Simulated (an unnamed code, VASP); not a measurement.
# Cross-check of ZrSe2 between VASP and the unnamed code, part 3 of 3

Aim: how closely do two programs agree when they are given the same cell, functional and k mesh?

VASP 6.6.1 and the unnamed code.

So far. Step 4 (Side by side): The forces differ by 7.6 meV/Å r.m.s., which is 10.0 % of the r.m.s. force of 0.08 eV/Å (both taken over all components). Among the levels compared (up to four filled and three empty ones at each point), filled levels agree within 13 meV and empty ones within 14 meV.

## 6. VASP: band structure, HSE03

Level of this step: HSE03; plane waves and PAW (Zr_sv, Se) (VASP).

The same cell, functional, mesh and smearing now go to VASP, with its own data sets and cutoff.

Input file INCAR:

```
SYSTEM = ZrSe2
PREC = Accurate
ENCUT = 400
EDIFF = 1E-06
NELM = 100
ISMEAR = 0
SIGMA = 0.02
LREAL = .FALSE.
ALGO = Normal
LHFCALC = .TRUE.
AEXX = 0.25
GGA = PE
HFSCREEN = 0.3
LASPH = .TRUE.
NBANDS = 18
PRECFOCK = Fast
LORBIT = 11
LWAVE = .FALSE.
LCHARG = .FALSE.
KPAR = 4
```

Input file POSCAR:

```
ZrSe2
1.0
    3.8111525102      0.0000000000      0.0000000000
   -1.9055762551      3.3005548915      0.0000000000
    0.0000000000      0.0000000000      6.3999068900
Zr Se
1 2
Direct
    0.0000000000      0.0000000000      0.0000000000
    0.6666666700      0.3333333300      0.7558824100
    0.3333333300      0.6666666700      0.2441175900
```

Input file KPOINTS:

```
Automatic mesh
0
Gamma
4 4 2
0 0 0
```

Input file KPOINTS_OPT:

```
Line mode
6
Line-mode
Reciprocal
  0.00000000   0.00000000   0.00000000 GAMMA
  0.50000000   0.00000000   0.00000000 M

  0.50000000   0.00000000   0.00000000 M
  0.33333333   0.33333333   0.00000000 K

  0.33333333   0.33333333   0.00000000 K
  0.00000000   0.00000000   0.00000000 GAMMA

  0.00000000   0.00000000   0.00000000 GAMMA
  0.00000000   0.00000000   0.50000000 A

  0.00000000   0.00000000   0.50000000 A
  0.50000000   0.00000000   0.50000000 L

  0.50000000   0.00000000   0.50000000 L
  0.33333333   0.33333333   0.50000000 H

  0.33333333   0.33333333   0.50000000 H
  0.00000000   0.00000000   0.50000000 A

  0.50000000   0.00000000   0.50000000 L
  0.50000000   0.00000000   0.00000000 M

  0.33333333   0.33333333   0.00000000 K
  0.33333333   0.33333333   0.50000000 H
```

The projector-augmented-wave data sets are Zr_sv and Se (PBE family, release 64).

Started as:

```sh
$ mpirun -np 4 vasp_std
```

Numbers of over 12 decimals in the logs are rounded to 6 here.

Output:

```text
[... set-up lines as in an earlier step ...]
 entering main loop
       N       E                     dE             d eps       ncg     rms          rms(c)
DAV:   1    -0.225799621050E+02   -0.22580E+02   -0.10152E+00   304   0.597E+00    0.287E+00
DAV:   2    -0.225422267127E+02    0.37735E-01   -0.93059E-02   306   0.220E+00    0.172E+00
DAV:   3    -0.225434327594E+02   -0.12060E-02   -0.29278E-02   348   0.910E-01    0.104E+00
DAV:   4    -0.225427614874E+02    0.67127E-03   -0.23766E-03   368   0.320E-01    0.571E-01
DAV:   5    -0.225424633186E+02    0.29817E-03   -0.13937E-03   310   0.184E-01    0.288E-01
DAV:   6    -0.225424524091E+02    0.10909E-04   -0.17479E-04   336   0.725E-02    0.150E-01
DAV:   7    -0.225424313864E+02    0.21023E-04   -0.32101E-05   324   0.347E-02    0.841E-02
DAV:   8    -0.225424296403E+02    0.17461E-05   -0.75767E-06   356   0.184E-02    0.443E-02
DAV:   9    -0.225424291800E+02    0.46036E-06   -0.12560E-06   192   0.942E-03
   1 F= -.22542429E+02 E0= -.22542429E+02  d E =-.159404E-57
 Start KPOINTS_OPT (optional k-point list driver)
k-point batch [1-8\54]
       N       E                     dE             ncg
DAV:   1    -0.763022478328E+03   -0.42523E+04      288
DAV:   2    -0.213809857976E+04   -0.13751E+04      368
DAV:   3    -0.226140754964E+04   -0.12331E+03      500
DAV:   4    -0.226554010122E+04   -0.41326E+01      382
DAV:   5    -0.226567154842E+04   -0.13145E+00      448
DAV:   6    -0.226567599135E+04   -0.44429E-02      446
DAV:   7    -0.226567609423E+04   -0.10289E-03      458
DAV:   8    -0.226567609675E+04   -0.25192E-05      312
DAV:   9    -0.226567609683E+04   -0.74423E-07      320
[...]
k-point batch [49-54\54]
       N       E                     dE             ncg
DAV:   1     0.715789567472E+03   -0.52978E+04      224
DAV:   2    -0.260090185319E+03   -0.97588E+03      252
DAV:   3    -0.331968538583E+03   -0.71878E+02      348
DAV:   4    -0.334429412368E+03   -0.24609E+01      288
DAV:   5    -0.334501690224E+03   -0.72278E-01      310
DAV:   6    -0.334504182012E+03   -0.24918E-02      326
DAV:   7    -0.334504229383E+03   -0.47371E-04      310
DAV:   8    -0.334504230198E+03   -0.81495E-06      240
```

Parts of OUTCAR (step 6):

```text
 POSITION                                       TOTAL-FORCE (eV/Angst)
 -----------------------------------------------------------------------------------
      0.00000      0.00000      0.00000        -0.000000      0.000000      0.000000
      1.90558      1.10018      4.83758        -0.000000     -0.000000      0.143066
     -0.00000      2.20037      1.56233         0.000000      0.000000     -0.143066
 -----------------------------------------------------------------------------------
    total drift:                                0.000001      0.000000      0.000000

  FREE ENERGIE OF THE ION-ELECTRON SYSTEM (eV)
  ---------------------------------------------------
  free  energy   TOTEN  =       -22.5424291800 eV

  energy  without entropy=      -22.5424291800  energy(sigma->0) =      -22.54242918

[... 2 parts as in an earlier step ...]

[... 1 further part left out ...]
[key lines of the parts left out:]
E-fermi :   3.6435
```

## 7. Differences

Compared:

```
                     quantity  unnamed  VASP  difference
gap over the path points (eV)   0.938  0.951      -0.012
```

Forces (eV/Å; atoms numbered as in POSCAR):

```
atom       unnamed x, y, z          VASP x, y, z
 Zr1   0.000, 0.000, 0.000   0.000, 0.000, 0.000
 Se2   0.000, 0.000, 0.127   0.000, 0.000, 0.143
 Se3  0.000, 0.000, -0.127  0.000, 0.000, -0.143
```

Levels at points of the path, from each program's valence-band top (eV; 4 filled, then empty):

```
k (reciprocal lattice)                                 unnamed                                    VASP
     0.000 0.000 0.000    -2.84 -0.11 0.00 0.00 1.69 1.69 2.25    -2.84 -0.10 0.00 0.00 1.70 1.70 2.26
     0.400 0.000 0.000  -2.98 -2.62 -1.73 -1.34 1.18 3.20 3.58  -2.96 -2.61 -1.72 -1.34 1.19 3.21 3.58
     0.400 0.200 0.000  -2.81 -2.54 -2.49 -1.86 2.13 3.25 3.34  -2.81 -2.53 -2.48 -1.86 2.13 3.26 3.35
     0.200 0.200 0.000  -3.35 -2.57 -2.19 -1.04 2.02 2.78 3.53  -3.34 -2.56 -2.18 -1.04 2.03 2.78 3.54
     0.000 0.000 0.100  -2.84 -0.29 -0.01 -0.01 1.69 1.69 2.32  -2.83 -0.29 -0.01 -0.01 1.70 1.70 2.33
     0.000 0.000 0.500  -2.81 -1.95 -0.12 -0.12 1.67 1.67 2.63  -2.80 -1.94 -0.12 -0.12 1.68 1.68 2.64
     0.400 0.000 0.500  -2.73 -2.48 -1.20 -1.15 1.04 3.23 3.53  -2.73 -2.47 -1.19 -1.15 1.05 3.24 3.54
     0.500 0.000 0.500  -2.78 -2.65 -1.13 -1.12 0.94 3.28 3.63  -2.77 -2.64 -1.13 -1.12 0.95 3.29 3.64
     0.400 0.200 0.500  -2.79 -2.65 -2.20 -1.60 1.88 3.22 3.22  -2.78 -2.64 -2.19 -1.59 1.89 3.23 3.23
     0.200 0.200 0.500  -2.62 -2.24 -2.19 -1.17 2.18 2.35 3.52  -2.61 -2.23 -2.19 -1.16 2.19 2.35 3.53
```

The forces differ by 7.8 meV/Å r.m.s., which is 11.6 % of the r.m.s. force of 0.07 eV/Å (both taken over all components). Among the levels compared (up to four filled and three empty ones at each point), filled levels agree within 12 meV and empty ones within 12 meV.

## 8. Summary of results

| Property | Result |
| --- | --- |
| difference in gap over the path points (band structure, HSE06) | -0.014 eV |
| r.m.s. force difference (band structure, HSE06) | 7.6 meV/Å |
| difference in gap over the path points (band structure, HSE03) | -0.012 eV |
| r.m.s. force difference (band structure, HSE03) | 7.8 meV/Å |

What this shows: The r.m.s. force difference is 7.8 meV/Å (band structure, HSE03), within the 12 meV/Å picked in this series as the mark of a large difference. Differences of this kind measure data sets and numerical settings, not the functional's error against experiment.

[Lines on the potential files, build, host, timing and source positions are cut from VASP's logs without a mark.]

[Logs are printed without paths, hosts, clocks, repeated set-up lines and the standing remarks that a program may print on its own settings, such as how far it seeks lower states.]

[Hosts, paths, dates, database ids (printed as entryN), source tags and the programs' standing remarks are cut or masked in the printed files.]
